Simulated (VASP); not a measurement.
**RbCo2Se2: how cutoff and mesh change the moments**

How far do the magnetic moments of RbCo2Se2 depend on cutoff and mesh? The starting structure is a cell with measured lattice constants from the literature and the atomic positions of a computed structure of the Materials Project. The reference starts from ferromagnetic moments.

Program: VASP 6.6.1. Level of theory: Kohn-Sham DFT with plane waves and PAW; PBEsol. Results are calculated unless marked as measured.

## Step 1: The structure

The structure is tetragonal, space group I4/mmm (No. 139). The conventional cell has a = 3.870 Å, b = 3.870 Å, c = 13.876 Å, α = 90.00°, β = 90.00°, γ = 90.00°. Rb has 8 Se at 3.49 Å and 4 Rb at 3.87 Å nearest. Nearest to Se lie 4 Co at 2.33 Å and 4 Rb at 3.49 Å. Co has 4 Se at 2.33 Å nearest. Farther neighbours and most contacts between anions are not listed.

Coordinates:

```cif
data_structure
_symmetry_space_group_name_H-M 'I4/mmm'
_symmetry_Int_Tables_number 139
_cell_length_a 3.8700
_cell_length_b 3.8700
_cell_length_c 13.8760
_cell_angle_alpha 90.000
_cell_angle_beta 90.000
_cell_angle_gamma 90.000
_cell_volume 207.82
loop_
_atom_site_label
_atom_site_type_symbol
_atom_site_symmetry_multiplicity
_atom_site_Wyckoff_symbol
_atom_site_fract_x
_atom_site_fract_y
_atom_site_fract_z
_atom_site_occupancy
Rb1 Rb 2 a 0.00000 0.00000 0.00000 1
Se1 Se 4 e 0.50000 0.50000 0.15591 1
Co1 Co 4 d 0.50000 0.00000 0.25000 1
```

## Step 2: Reference run

The input, INCAR:

```
SYSTEM = RbCo2Se2
PREC = Accurate
ENCUT = 400
EDIFF = 1E-07
NELM = 200
ISMEAR = 1
SIGMA = 0.15
LREAL = .FALSE.
ALGO = Normal
GGA = PS
NBANDS = 31
ISPIN = 2
MAGMOM = 0 0 0 2.4 2.4
LMAXMIX = 4
LORBIT = 11
LWAVE = .FALSE.
LCHARG = .FALSE.
KPAR = 8
LASPH = .TRUE.
```

The input, POSCAR:

```
RbCo2Se2
1.0
   -1.9350000000      1.9350000000      6.9380000000
    1.9350000000     -1.9350000000      6.9380000000
    1.9350000000      1.9350000000     -6.9380000000
Rb Se Co
1 2 2
Direct
    0.0000000000      0.0000000000      0.0000000000
    0.6559150000      0.6559150000      0.0000000000
    0.3440850000      0.3440850000      0.0000000000
    0.2500000000      0.7500000000      0.5000000000
    0.7500000000      0.2500000000      0.5000000000
```

The input, KPOINTS:

```
Automatic mesh
0
Gamma
10 10 10
0 0 0
```

Potentials, in the order of the species: Rb_sv, Se and Co (PBE family, release 64).

Command:

```sh
$ mpirun -np 8 vasp_std
```

What it wrote:

```text
[banner, memory and clock lines left out]
running    8 mpi-ranks, on    1 nodes
 distrk:  each k-point on    1 cores,    8 groups
 distr:  one band on    1 cores,    1 groups

 POSCAR found type information on POSCAR RbSeCo
 POSCAR found :  3 types and       5 ions
|                                                                             |
|           W    W    AA    RRRRR   N    N  II  N    N   GGGG   !!!           |
|           W    W   A  A   R    R  NN   N  II  NN   N  G    G  !!!           |
|           W    W  A    A  R    R  N N  N  II  N N  N  G       !!!           |
|           W WW W  AAAAAA  RRRRR   N  N N  II  N  N N  G  GGG   !            |
|           WW  WW  A    A  R   R   N   NN  II  N   NN  G    G                |
|           W    W  A    A  R    R  N    N  II  N    N   GGGG   !!!           |
|                                                                             |
|     For optimal performance we recommend to set                             |
|       NCORE = 2 up to number-of-cores-per-socket                            |
|     NCORE specifies how many cores store one orbital (NPAR=cpu/NCORE).      |
|     This setting can greatly improve the performance of VASP for DFT.       |
|     The default, NCORE=1 might be grossly inefficient on modern             |
|     multi-core architectures or massively parallel machines. Do your        |
|     Unfortunately you need to use the default for GW and RPA                |
|     calculations (for HF NCORE is supported but not extensively tested      |
|     yet).                                                                   |
|                                                                             |

|                                                                             |
|               ----> ADVICE to this user running VASP <----                  |
|                                                                             |
|     You enforced a specific xc type in the INCAR file but a different       |
|     [... a line on the potential file left out ...]
|     I HOPE YOU KNOW WHAT YOU ARE DOING!                                     |
|                                                                             |

 LDA part: xc-table for (Slater+PW92), standard interpolation
 POSCAR, INCAR and KPOINTS ok, starting setup
 FFT: planning ... GRIDC
 FFT: planning ... GRID_SOFT
 FFT: planning ... GRID
 WAVECAR not read
 entering main loop
       N       E                     dE             d eps       ncg     rms          rms(c)
DAV:   1     0.257875220106E+03    0.25788E+03   -0.14012E+04 12648   0.102E+03
DAV:   2    -0.588095313668E+01   -0.26376E+03   -0.24838E+03 13334   0.260E+02
DAV:   3    -0.278940688597E+02   -0.22013E+02   -0.21543E+02 15778   0.876E+01
DAV:   4    -0.285867938285E+02   -0.69272E+00   -0.69004E+00 19956   0.155E+01
DAV:   5    -0.286030383750E+02   -0.16245E-01   -0.16240E-01 17172   0.181E+00    0.164E+01
DAV:   6    -0.312981499058E+02   -0.26951E+01   -0.29722E+01 15475   0.714E+01    0.238E+01
DAV:   7    -0.265238491687E+02    0.47743E+01   -0.14512E+01 15839   0.570E+01    0.495E+00
DAV:   8    -0.266710469689E+02   -0.14720E+00   -0.14198E+00 17395   0.660E+00    0.275E+00
DAV:   9    -0.266628048827E+02    0.82421E-02   -0.12060E-01 18786   0.317E+00    0.728E-01
DAV:  10    -0.266652452036E+02   -0.24403E-02   -0.14998E-02 18029   0.709E-01    0.357E-01
DAV:  11    -0.266652221511E+02    0.23052E-04   -0.23621E-03 18287   0.351E-01    0.211E-01
DAV:  12    -0.266651513277E+02    0.70823E-04   -0.32580E-04 17646   0.115E-01    0.831E-02
DAV:  13    -0.266651927965E+02   -0.41469E-04   -0.73005E-05 17342   0.822E-02    0.406E-02
DAV:  14    -0.266652127249E+02   -0.19928E-04   -0.18945E-05 15719   0.268E-02    0.164E-02
DAV:  15    -0.266652136559E+02   -0.93091E-06   -0.47896E-06 16959   0.157E-02    0.610E-03
DAV:  16    -0.266652139119E+02   -0.25607E-06   -0.59669E-07 15998   0.465E-03    0.227E-03
DAV:  17    -0.266652139253E+02   -0.13382E-07   -0.83272E-08 11776   0.215E-03
   1 F= -.26665214E+02 E0= -.26665438E+02  d E =0.671930E-03  mag=     1.9874
```

Wall time 2.4 min (8 MPI ranks of Intel Xeon Platinum 8488C (Sapphire Rapids), shared host); peak memory 5.5 GiB.

The logs omit lines about the potential files and the build; timing stands in the text.

OUTCAR, selected parts (step 2):

```text
ion  position               nearest neighbor table
   1  0.000  0.000  0.000-   2 3.49   2 3.49   3 3.49   2 3.49   3 3.49   3 3.49   2 3.49   3 3.49
                             4 3.97   4 3.97   5 3.97   5 3.97   5 3.97   4 3.97   4 3.97   5 3.97
   2  0.656  0.656  0.000-   4 2.33   5 2.33   4 2.33   5 2.33   1 3.49   1 3.49   1 3.49   1 3.49

  LATTYP: Found a body centered tetragonal cell.
 ALAT       =     3.8700000000
 C/A-ratio  =     3.5855297158

 Subroutine GETGRP returns: Found 16 space group operations
 (whereof 16 operations were pure point group operations)

The static configuration has the point symmetry D_4h.

 Found    102 irreducible k-points:

   k-points           NKPTS =    102   k-points in BZ     NKDIM =    102   number of bands    NBANDS=     31

   dimension x,y,z NGX =    50 NGY =   50 NGZ =   50
   dimension x,y,z NGXF=   100 NGYF=  100 NGZF=  100

   ENCUT  =  400.0 eV  29.40 Ry    5.42 a.u.  12.16 12.16 12.16*2*pi/ulx,y,z

   NELECT =      39.0000    total number of electrons

 k-points in reciprocal lattice and weights: Automatic mesh
   0.00000000  0.00000000  0.00000000       0.001
   0.10000000 -0.00000000  0.00000000       0.008
   0.20000000 -0.00000000  0.00000000       0.008
   0.30000000  0.00000000 -0.00000000       0.008
   0.40000000 -0.00000000  0.00000000       0.008
   0.50000000  0.00000000 -0.00000000       0.004
   0.10000000  0.10000000  0.00000000       0.008
   0.20000000  0.10000000  0.00000000       0.016
   0.30000000  0.10000000  0.00000000       0.016
[...]
-0.40000000 -0.40000000  0.40000000       0.002
   0.50000000  0.50000000  0.50000000       0.001

 average (electrostatic) potential at core
       1 -34.8350       2 -54.0719       3 -54.0719       4 -83.1861       5 -83.1861

 E-fermi :   4.9973

 spin component 1
 k-point     1 :       0.0000    0.0000    0.0000
  band No.  band energies     occupation
    ...
     15       3.3775      1.00000
     16       3.8412      1.00000
     17       4.0563      1.00000
     18       4.0563      1.00000
     19       4.2502      1.00000
     20       5.4609     -0.00006
     21       6.0505     -0.00000
     22       6.0505     -0.00000
     23       6.3179     -0.00000
     24       7.6298     -0.00000
    ...

 k-point     2 :       0.1000   -0.0000    0.0000
  band No.  band energies     occupation
    ...
     15       3.3837      1.00000
     16       3.7885      1.00000
     17       3.8912      1.00000
     18       3.9181      1.00000
     19       4.3823      1.00000
     20       5.3806     -0.00090
     21       5.5901     -0.00000
     22       6.0135     -0.00000
     23       6.8560     -0.00000
     24       7.9605     -0.00000
    ...

 k-point     3 :       0.2000   -0.0000    0.0000
  band No.  band energies     occupation
    ...
     15       3.3947      1.00000
     16       3.6369      1.00000
     17       3.6466      1.00000
     18       3.6858      1.00000
     19       4.5996      1.00057
     20       5.0301      0.31982
     21       5.3918     -0.00064
     22       5.9125     -0.00000
     23       7.5305     -0.00000
     24       8.3837      0.00000
    ...

 k-point     4 :       0.3000    0.0000   -0.0000
  band No.  band energies     occupation
    ...
     16       3.4067      1.00000
     17       3.4221      1.00000
     18       3.4826      1.00000
     19       4.8465      1.02571
     20       4.8554      1.01864
     21       5.2469     -0.02015
     22       5.7687     -0.00000
     23       8.2233      0.00000
     24       8.3232      0.00000
     25       8.7111      0.00000
    ...

 k-point     5 :       0.4000   -0.0000    0.0000
  band No.  band energies     occupation
    ...
     15       3.0896      1.00000
     16       3.1795      1.00000
     17       3.2991      1.00000
     18       3.3503      1.00000
     19       4.8664      1.00634
     20       5.1143      0.01521
     21       5.1236     -0.00004
     22       5.5993     -0.00000
     23       7.9052     -0.00000
     24       8.6670      0.00000
    ...

 k-point     6 :       0.5000    0.0000   -0.0000
  band No.  band energies     occupation
    ...
     15       3.0160      1.00000
     16       3.0164      1.00000
     17       3.2667      1.00000
     18       3.2891      1.00000
     19       4.9639      0.68345
     20       5.0027      0.46989
     21       5.3166     -0.00516
     22       5.4487     -0.00009
     23       7.7037     -0.00000
     24       8.7470      0.00000
    ...

  Total       -1.6961440     -1.6961440     -1.5698763      0.0000000      0.0000000     -0.0000000
  in kB      -26.1527329    -26.1527329    -24.2058200      0.0000000      0.0000000     -0.0000000
  external PRESSURE =     -25.5037619 kB  Pullay stress =       0.0000000 kB

  energy-cutoff  :      400.00
  volume of cell :      103.91
      direct lattice vectors                 reciprocal lattice vectors
    -1.935000000  1.935000000  6.938000000     0.000000000  0.258397933  0.072066878
     1.935000000 -1.935000000  6.938000000     0.258397933  0.000000000  0.072066878
     1.935000000  1.935000000 -6.938000000     0.258397933  0.258397933  0.000000000

 POSITION                                       TOTAL-FORCE (eV/Angst)
 -----------------------------------------------------------------------------------
      0.00000      0.00000      0.00000         0.000000      0.000000      0.000000
      0.00000      0.00000      9.10148        -0.000000     -0.000000      0.192078
      0.00000      0.00000      4.77452         0.000000      0.000000     -0.192078
      1.93500      0.00000      3.46900         0.000000      0.000000     -0.000000
      0.00000      1.93500      3.46900         0.000000      0.000000      0.000000
 -----------------------------------------------------------------------------------
    total drift:                               -0.000000      0.000000      0.000000

  FREE ENERGIE OF THE ION-ELECTRON SYSTEM (eV)
  ---------------------------------------------------
  free  energy   TOTEN  =       -26.6652139253 eV

  energy  without entropy=      -26.6658858549  energy(sigma->0) =      -26.66543790

 total charge
# of ion       s       p       d       tot
------------------------------------------
    1        1.941   5.343   0.041   7.324
    2        1.439   2.362   0.095   3.896
    3        1.439   2.362   0.095   3.896
    4        0.386   0.464   7.447   8.297
    5        0.386   0.464   7.447   8.297
--------------------------------------------------
tot          5.590  10.995  15.124  31.709

 magnetization (x)
# of ion       s       p       d       tot
------------------------------------------
    1        0.003   0.002   0.004   0.009
    2        0.003   0.041  -0.000   0.044
    3        0.003   0.041  -0.000   0.044
    4        0.007   0.011   0.858   0.877
    5        0.007   0.011   0.858   0.877
--------------------------------------------------
tot          0.024   0.108   1.720   1.852

[... 6 further parts left out ...]
```

The PAW data sets were made with PBE, which is usual practice but a small mismatch for other functionals. At this level the cell is under a tension of 2.6 GPa, so at these settings it is away from equilibrium.

Reference: the moments inside the Co spheres have a mean size of 0.88 μB, and the cell carries 1.99 μB, with no gap.

## Step 3: Run with a 6×6×6 mesh

Against step 2 the input has a 6×6×6 mesh.

INCAR is that of step 2.

POSCAR is that of step 2.

The input, KPOINTS:

```
Automatic mesh
0
Gamma
6 6 6
0 0 0
```

Command:

```sh
$ mpirun -np 8 vasp_std
```

What it wrote:

```text
[banner, memory and clock lines left out]
running    8 mpi-ranks, on    1 nodes
[...]
[... a notice as in an earlier step ...]

 [... a notice as in an earlier step ...]

 LDA part: xc-table for (Slater+PW92), standard interpolation
 POSCAR, INCAR and KPOINTS ok, starting setup
[...]
entering main loop
       N       E                     dE             d eps       ncg     rms          rms(c)
DAV:   1     0.259218369093E+03    0.25922E+03   -0.13925E+04  3720   0.102E+03
DAV:   2    -0.580234308236E+01   -0.26502E+03   -0.24948E+03  3923   0.260E+02
DAV:   3    -0.279206367754E+02   -0.22118E+02   -0.21597E+02  4635   0.878E+01
DAV:   4    -0.285970819266E+02   -0.67645E+00   -0.67418E+00  5867   0.152E+01
[...]
DAV:  15    -0.266672114048E+02   -0.14338E-05   -0.57732E-06  4977   0.177E-02    0.711E-03
DAV:  16    -0.266672116574E+02   -0.25261E-06   -0.75889E-07  4650   0.586E-03    0.253E-03
DAV:  17    -0.266672116578E+02   -0.41018E-09   -0.11342E-07  3774   0.239E-03
   1 F= -.26667212E+02 E0= -.26668007E+02  d E =0.238587E-02  mag=     1.9400
```

Elapsed: 76 s, on 8 MPI ranks; peak memory 4.1 GiB; 9.7 min of CPU time.

OUTCAR, selected parts (step 3):

```text
  Total       -1.7095292     -1.7095292     -1.6467458      0.0000000      0.0000000      0.0000000
  in kB      -26.3591177    -26.3591177    -25.3910647      0.0000000      0.0000000      0.0000000
  external PRESSURE =     -26.0364333 kB  Pullay stress =       0.0000000 kB

 POSITION                                       TOTAL-FORCE (eV/Angst)
 -----------------------------------------------------------------------------------
      0.00000      0.00000      0.00000         0.000000      0.000000     -0.000000
      0.00000      0.00000      9.10148         0.000000      0.000000      0.212059
      0.00000      0.00000      4.77452        -0.000000     -0.000000     -0.212059
      1.93500      0.00000      3.46900         0.000000      0.000000     -0.000000
      0.00000      1.93500      3.46900         0.000000      0.000000     -0.000000
 -----------------------------------------------------------------------------------
    total drift:                               -0.000000      0.000000      0.000000

  FREE ENERGIE OF THE ION-ELECTRON SYSTEM (eV)
  ---------------------------------------------------
  free  energy   TOTEN  =       -26.6672116578 eV

  energy  without entropy=      -26.6695975275  energy(sigma->0) =      -26.66800695

 magnetization (x)
# of ion       s       p       d       tot
------------------------------------------
    1        0.003   0.002   0.004   0.008
    2        0.003   0.040  -0.000   0.043
    3        0.003   0.040  -0.000   0.043
    4        0.007   0.010   0.842   0.860
    5        0.007   0.010   0.842   0.860
--------------------------------------------------
tot          0.024   0.103   1.686   1.813

[... 1 part as in an earlier step ...]

[... 2 further parts left out ...]
[key lines of the parts left out:]
E-fermi :   5.0183
```

A 6×6×6 mesh: the moments inside the Co spheres have a mean size of 0.86 μB, and the cell carries 1.94 μB, with no gap.

## Step 4: Run with a 16×16×16 mesh

Against step 2 the input has a 16×16×16 mesh.

INCAR is that of step 3.

POSCAR is that of step 3.

The input, KPOINTS:

```
Automatic mesh
0
Gamma
16 16 16
0 0 0
```

Command:

```sh
$ mpirun -np 8 vasp_std
```

What it wrote:

```text
[... set-up lines as in an earlier step ...]
 entering main loop
       N       E                     dE             d eps       ncg     rms          rms(c)
DAV:   1     0.257912768535E+03    0.25791E+03   -0.13998E+04 43276   0.102E+03
DAV:   2    -0.585916887861E+01   -0.26377E+03   -0.24839E+03 45530   0.260E+02
DAV:   3    -0.279010187197E+02   -0.22042E+02   -0.21567E+02 53912   0.877E+01
DAV:   4    -0.285869497926E+02   -0.68593E+00   -0.68315E+00 68038   0.154E+01
[...]
DAV:  15    -0.266662137858E+02   -0.10192E-05   -0.50622E-06 58209   0.166E-02    0.581E-03
DAV:  16    -0.266662140305E+02   -0.24472E-06   -0.62525E-07 54249   0.487E-03    0.221E-03
DAV:  17    -0.266662140427E+02   -0.12187E-07   -0.76521E-08 40100   0.211E-03
   1 F= -.26666214E+02 E0= -.26666848E+02  d E =0.190264E-02  mag=     1.9676
```

Elapsed: 12 min, on 8 MPI ranks; peak memory 11 GiB; 89 min of CPU time.

[end of part 1 of 2]

[Lines on the potential files, build, host, timing and source positions are cut from VASP's logs without a mark.]

[Logs are printed without paths, hosts, clocks, repeated set-up lines and the standing remarks that a program may print on its own settings, such as how far it seeks lower states.]

[Hosts, paths, dates, database ids (printed as entryN), source tags and the programs' standing remarks are cut or masked in the printed files.]
